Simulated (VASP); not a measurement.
# LiPb in VASP: notebook, part 2 of 3

VASP 6.6.1. Earlier steps stand in the parts before.

## (3) Single point, r2SCAN (strain -0.025 along x and y, -0.025 along z)

Input file POSCAR:

```
LiPb
1.0
    3.4339500000      0.0000000000      0.0000000000
    0.0000000000      3.4339500000      0.0000000000
    0.0000000000      0.0000000000      3.4339500000
Li Pb
1 1
Direct
    0.5000000000      0.5000000000      0.5000000000
    0.0000000000      0.0000000000      0.0000000000
```

Input file INCAR.step1:

```
ALGO = Normal
EDIFF = 1E-4
ENCUT = 520
GGA = PE
ISMEAR = 0
LASPH = True
LCHARG = False
LREAL = False
LWAVE = True
NBANDS = 16
NELM = 60
PREC = Accurate
SIGMA = 0.15
```

Input file INCAR.step2:

```
ALGO = Normal
EDIFF = 1E-7
ENCUT = 520
ISIF = 2
ISMEAR = 0
ISTART = 1
LASPH = True
LCHARG = False
LMIXTAU = True
LREAL = False
LWAVE = False
METAGGA = R2SCAN
NBANDS = 16
NELM = 60
PREC = Accurate
SIGMA = 0.15
```

Input file KPOINTS:

```
k-points
0
Gamma
  14 14 14
```

Potentials or basis: VASP PAW PBE potentials, release 64 (Li_sv, Pb_d).

On the command line:

```bash
> cat potpaw_PBE.64/Li_sv/POTCAR potpaw_PBE.64/Pb_d/POTCAR > POTCAR
> cp INCAR.step1 INCAR
> mpirun -np 1 vasp_std > vasp.out
> cp INCAR.step2 INCAR
> mpirun -np 1 vasp_std > vasp.out
```

OUTCAR:

```text
EDIFF = 1E-7
   ENCUT = 520
   ISIF = 2
   ISMEAR = 0
   ISTART = 1
   LASPH = True
   LREAL = False
   METAGGA = R2SCAN
   NELM = 60
   PREC = Accurate

 ion  position               nearest neighbor table
   1  0.500  0.500  0.500-   2 2.97   2 2.97   2 2.97   2 2.97   2 2.97   2 2.97   2 2.97   2 2.97

   2  0.000  0.000  0.000-   1 2.97   1 2.97   1 2.97   1 2.97   1 2.97   1 2.97   1 2.97   1 2.97

  LATTYP: Found a simple cubic cell.
 ALAT       =     3.4339500000

  Lattice vectors:

 A1 = (   3.4339500000,   0.0000000000,   0.0000000000)
 A2 = (   0.0000000000,   3.4339500000,   0.0000000000)
 A3 = (   0.0000000000,   0.0000000000,   3.4339500000)

Analysis of symmetry for initial positions (statically):
=====================================================================
 Subroutine PRICEL returns:
 Original cell was already a primitive cell.

 Routine SETGRP: Setting up the symmetry group for a
 simple cubic supercell.

 Subroutine GETGRP returns: Found 48 space group operations
 (whereof 48 operations were pure point group operations)
 out of a pool of 48 trial point group operations.

The static configuration has the point symmetry O_h .

Analysis of symmetry for dynamics (positions and initial velocities):
=====================================================================
 Subroutine PRICEL returns:
 Original cell was already a primitive cell.

 Routine SETGRP: Setting up the symmetry group for a
 simple cubic supercell.

 Subroutine GETGRP returns: Found 48 space group operations
 (whereof 48 operations were pure point group operations)
 out of a pool of 48 trial point group operations.

The dynamic configuration has the point symmetry O_h .

 Subroutine INISYM returns: Found 48 space group operations
 (whereof 48 operations are pure point group operations),
 and found     1 'primitive' translations

----------------------------------------------------------------------------------------

                                     Primitive cell

  volume of cell :      40.4932

  direct lattice vectors                    reciprocal lattice vectors
     3.433950000  0.000000000  0.000000000     0.291209831  0.000000000  0.000000000
     0.000000000  3.433950000  0.000000000     0.000000000  0.291209831  0.000000000
     0.000000000  0.000000000  3.433950000     0.000000000  0.000000000  0.291209831

  length of vectors
     3.433950000  3.433950000  3.433950000     0.291209831  0.291209831  0.291209831

  position of ions in fractional coordinates (direct lattice)
     0.500000000  0.500000000  0.500000000
     0.000000000  0.000000000  0.000000000

  ion indices of the primitive-cell ions
   primitive index   ion index
                 1           1
                 2           2

----------------------------------------------------------------------------------------

 KPOINTS: k-points

Automatic generation of k-mesh.
 Grid dimensions read from file:
 generate k-points for:   14   14   14

 Generating k-lattice:

  Cartesian coordinates                     Fractional coordinates (reciprocal lattice)
     0.020800702  0.000000000  0.000000000     0.071428571  0.000000000  0.000000000
     0.000000000  0.020800702  0.000000000     0.000000000  0.071428571  0.000000000
     0.000000000  0.000000000  0.020800702     0.000000000  0.000000000  0.071428571

  Length of vectors
     0.020800702  0.020800702  0.020800702

  Shift w.r.t. Gamma in fractional coordinates (k-lattice)
     0.000000000  0.000000000  0.000000000

 Subroutine IBZKPT returns following result:
 ===========================================

 Found    120 irreducible k-points:

 Following reciprocal coordinates:
            Coordinates               Weight
  0.000000  0.000000  0.000000      1.000000
  0.071429  0.000000  0.000000      6.000000
  0.142857  0.000000  0.000000      6.000000
  0.214286  0.000000  0.000000      6.000000
  0.285714  0.000000  0.000000      6.000000
  0.357143  0.000000  0.000000      6.000000
[... 16 lines left out ...]
  0.285714  0.214286  0.000000     24.000000
  0.357143  0.214286  0.000000     24.000000
 [... further k-points ...]
   k-points           NKPTS =    120   k-points in BZ     NKDIM =    120   number of bands    NBANDS=     16
   number of dos      NEDOS =    301   number of ions     NIONS =      2
   total plane-waves  NPLWV =  21952
   dimension x,y,z NGX =    28 NGY =   28 NGZ =   28
   dimension x,y,z NGXF=    56 NGYF=   56 NGZF=   56
   ions per type =               1   1
   NGX,Y,Z   is equivalent  to a cutoff of  13.56, 13.56, 13.56 a.u.
   NGXF,Y,Z  is equivalent  to a cutoff of  27.11, 27.11, 27.11 a.u.
 SYSTEM =  unknown system
   PREC   = accura    normal or accurate (medium, high low for compatibility)
   ISTART =      1    job   : 0-new  1-cont  2-samecut
   ICHARG =      0    charge: 1-file 2-atom 10-const
   ISPIN  =      1    spin polarized calculation?
   LNONCOLLINEAR =      F non collinear calculations
   LSORBIT =      F    spin-orbit coupling
   LASPH  =      T    aspherical Exc in radial PAW
   ENCUT  =  520.0 eV  38.22 Ry    6.18 a.u.   6.38  6.38  6.38*2*pi/ulx,y,z
   NELM   =     60;   NELMIN=  2; NELMDL=  0     # of ELM steps
   EDIFF  = 0.1E-06   stopping-criterion for ELM
   LREAL  =      F    real-space projection
   EDIFFG = 0.1E-05   stopping-criterion for IOM
   NSW    =      0    number of steps for IOM
   IBRION =     -1    ionic relax: 0-MD 1-quasi-New 2-CG
   NFREE  =      0    steps in history (QN), initial steepest desc. (CG)
   ISIF   =      2    stress and relaxation
   ISYM   =      2    0-nonsym 1-usesym 2-fastsym
   POTIM  = 0.5000    time-step for ionic-motion
   TEBEG  =    0.0;   TEEND  =   0.0 temperature during run
   PSTRESS=    0.0 pullay stress
   NELECT =      17.0000    total number of electrons
   NUPDOWN=      -1.0000    fix difference up-down
   EMIN   =  10.00;   EMAX   =-10.00  energy-range for DOS
   EFERMI =   0.00;   METHOD = LEGACY
   ISMEAR =     0;   SIGMA  =   0.15  broadening in eV -4-tet -1-fermi 0-gaus
   EFERMI_NEDOS =   21; number of points for ismear=-14 and -15
   IALGO  =     38    algorithm
   IMIX   =      4    mixing-type and parameters
     AMIX     =   0.40;   BMIX     =  1.00
     AMIX_MAG =   1.60;   BMIX_MAG =  1.00
  volume/ion in A,a.u.               =      20.25       136.63
  Fermi-wavevector in a.u.,A,eV,Ry     =   1.225831  2.316484 20.444944  1.502661
  Thomas-Fermi vector in A             =   2.360854
   LORBIT       =      0    0 simple, 1 ext, 2 COOP (PROOUT), +10 PAW based schemes
   METAGGA = R2SCAN    functional components
   LHFCALC =     F    Hartree Fock is set to
   AEXX    =    0.0000 exact exchange contribution
   IVDW    =     0    specifies the selected vdW correction
   LEPSILON=     F    determine dielectric tensor
   LRPA    =     F    only Hartree local field effects (RPA)
 non-spin polarized calculation
 Gauss-broadening in eV      SIGMA  =   0.15
  energy-cutoff  :      520.00
  volume of cell :       40.49
 maximum number of plane-waves:      1108
 NGX is ok and might be reduce to    28
   NGX = 13   NGY = 13   NGZ = 13

 number of electron      16.9999994 magnetization

 Free energy of the ion-electron system (eV)
  ---------------------------------------------------
  ext. energy  EPLUGINS =         0.00000000
  ---------------------------------------------------
  free energy    TOTEN  =       -59.29215425 eV

  energy without entropy =      -59.28477118  energy(sigma->0) =      -59.28846272

 E-fermi :   6.4084     XC(G=0): -10.6148

 val. band max:        6.3621956604   @ k =   0.2143   0.2143   0.2143
 cond. band min:       6.4106933425   @ k =   0.2857   0.2143   0.0000
 fundamental gap:      0.0484976820
 Fermi energy:         6.4084306576

 k-point     1 :       0.0000    0.0000    0.0000
  band No.  band energies     occupation
      1     -42.1413      2.00000
      2     -11.2513      2.00000
      3     -11.2513      2.00000
      4     -10.8965      2.00000
      5     -10.8965      2.00000
      6     -10.8965      2.00000
[... 8 lines left out ...]
     15      21.3391      0.00000
     16      21.3391      0.00000
[... 419 lines left out ...]
 k-point    24 :       0.3571    0.2143    0.0000
  band No.  band energies     occupation
      1     -42.1394      2.00000
      2     -11.1606      2.00000
      3     -11.0452      2.00000
      4     -10.9832      2.00000
      5     -10.9428      2.00000
      6     -10.9310      2.00000
[... 8 lines left out ...]
     15      19.0452      0.00000
     16      21.1928      0.00000

 [... further k-points ...]

------------------------ aborting loop because EDIFF is reached ----------------------------------------

  FORCE on cell =-STRESS in cart. coord.  units (eV):
  Direction    XX          YY          ZZ          XY          YZ          ZX
  --------------------------------------------------------------------------------------
  -------------------------------------------------------------------------------------
  Total        0.9444092      0.9444092      0.9444092     -0.0000000     -0.0000000     -0.0000000
  in kB       37.3670552     37.3670552     37.3670552     -0.0000000     -0.0000000     -0.0000000
  external PRESSURE =      37.3670552 kB  Pullay stress =       0.0000000 kB

 VOLUME and BASIS-vectors are now :
 -----------------------------------------------------------------------------
  energy-cutoff  :      520.00
  volume of cell :       40.49
      direct lattice vectors                 reciprocal lattice vectors
     3.433950000  0.000000000  0.000000000     0.291209831  0.000000000  0.000000000
     0.000000000  3.433950000  0.000000000     0.000000000  0.291209831  0.000000000
     0.000000000  0.000000000  3.433950000     0.000000000  0.000000000  0.291209831

 POSITION                                       TOTAL-FORCE (eV/Angst)
 -----------------------------------------------------------------------------------
      1.71697      1.71697      1.71697         0.000000      0.000000      0.000000
      0.00000      0.00000      0.00000         0.000000      0.000000      0.000000
 -----------------------------------------------------------------------------------
    total drift:                                0.000000      0.000000      0.000000

  FREE ENERGIE OF THE ION-ELECTRON SYSTEM (eV)
  ---------------------------------------------------
  free  energy   TOTEN  =       -59.2921542513 eV

  energy  without entropy=      -59.2847711820  energy(sigma->0) =      -59.28846272
```

Run time: 7.9 min. Hardware: 1 thread of Oxide Virtual Turin-like, shared host; peak memory 0.19 GiB.

Results:

- Free energy: -59.2922 eV
- Band gap on the k mesh: zero (an odd number of electrons rules out a gap without spin polarisation)

Caveat: the cell differs from its parent crystal (strain -0.025 along x and y, -0.025 along z); the cutoff is under 1.25 times the usual one of these potentials, so pressure, stress and relaxed cells hold a basis-set (Pulay) error; the PAW data sets were made with another functional, which shifts forces and pressure a little; spin-orbit coupling is left out, which moves the levels of the heavy elements.

[end of part 2 of 3]

The gap in the log of VASP goes by the Fermi energy; the results here count the filled bands.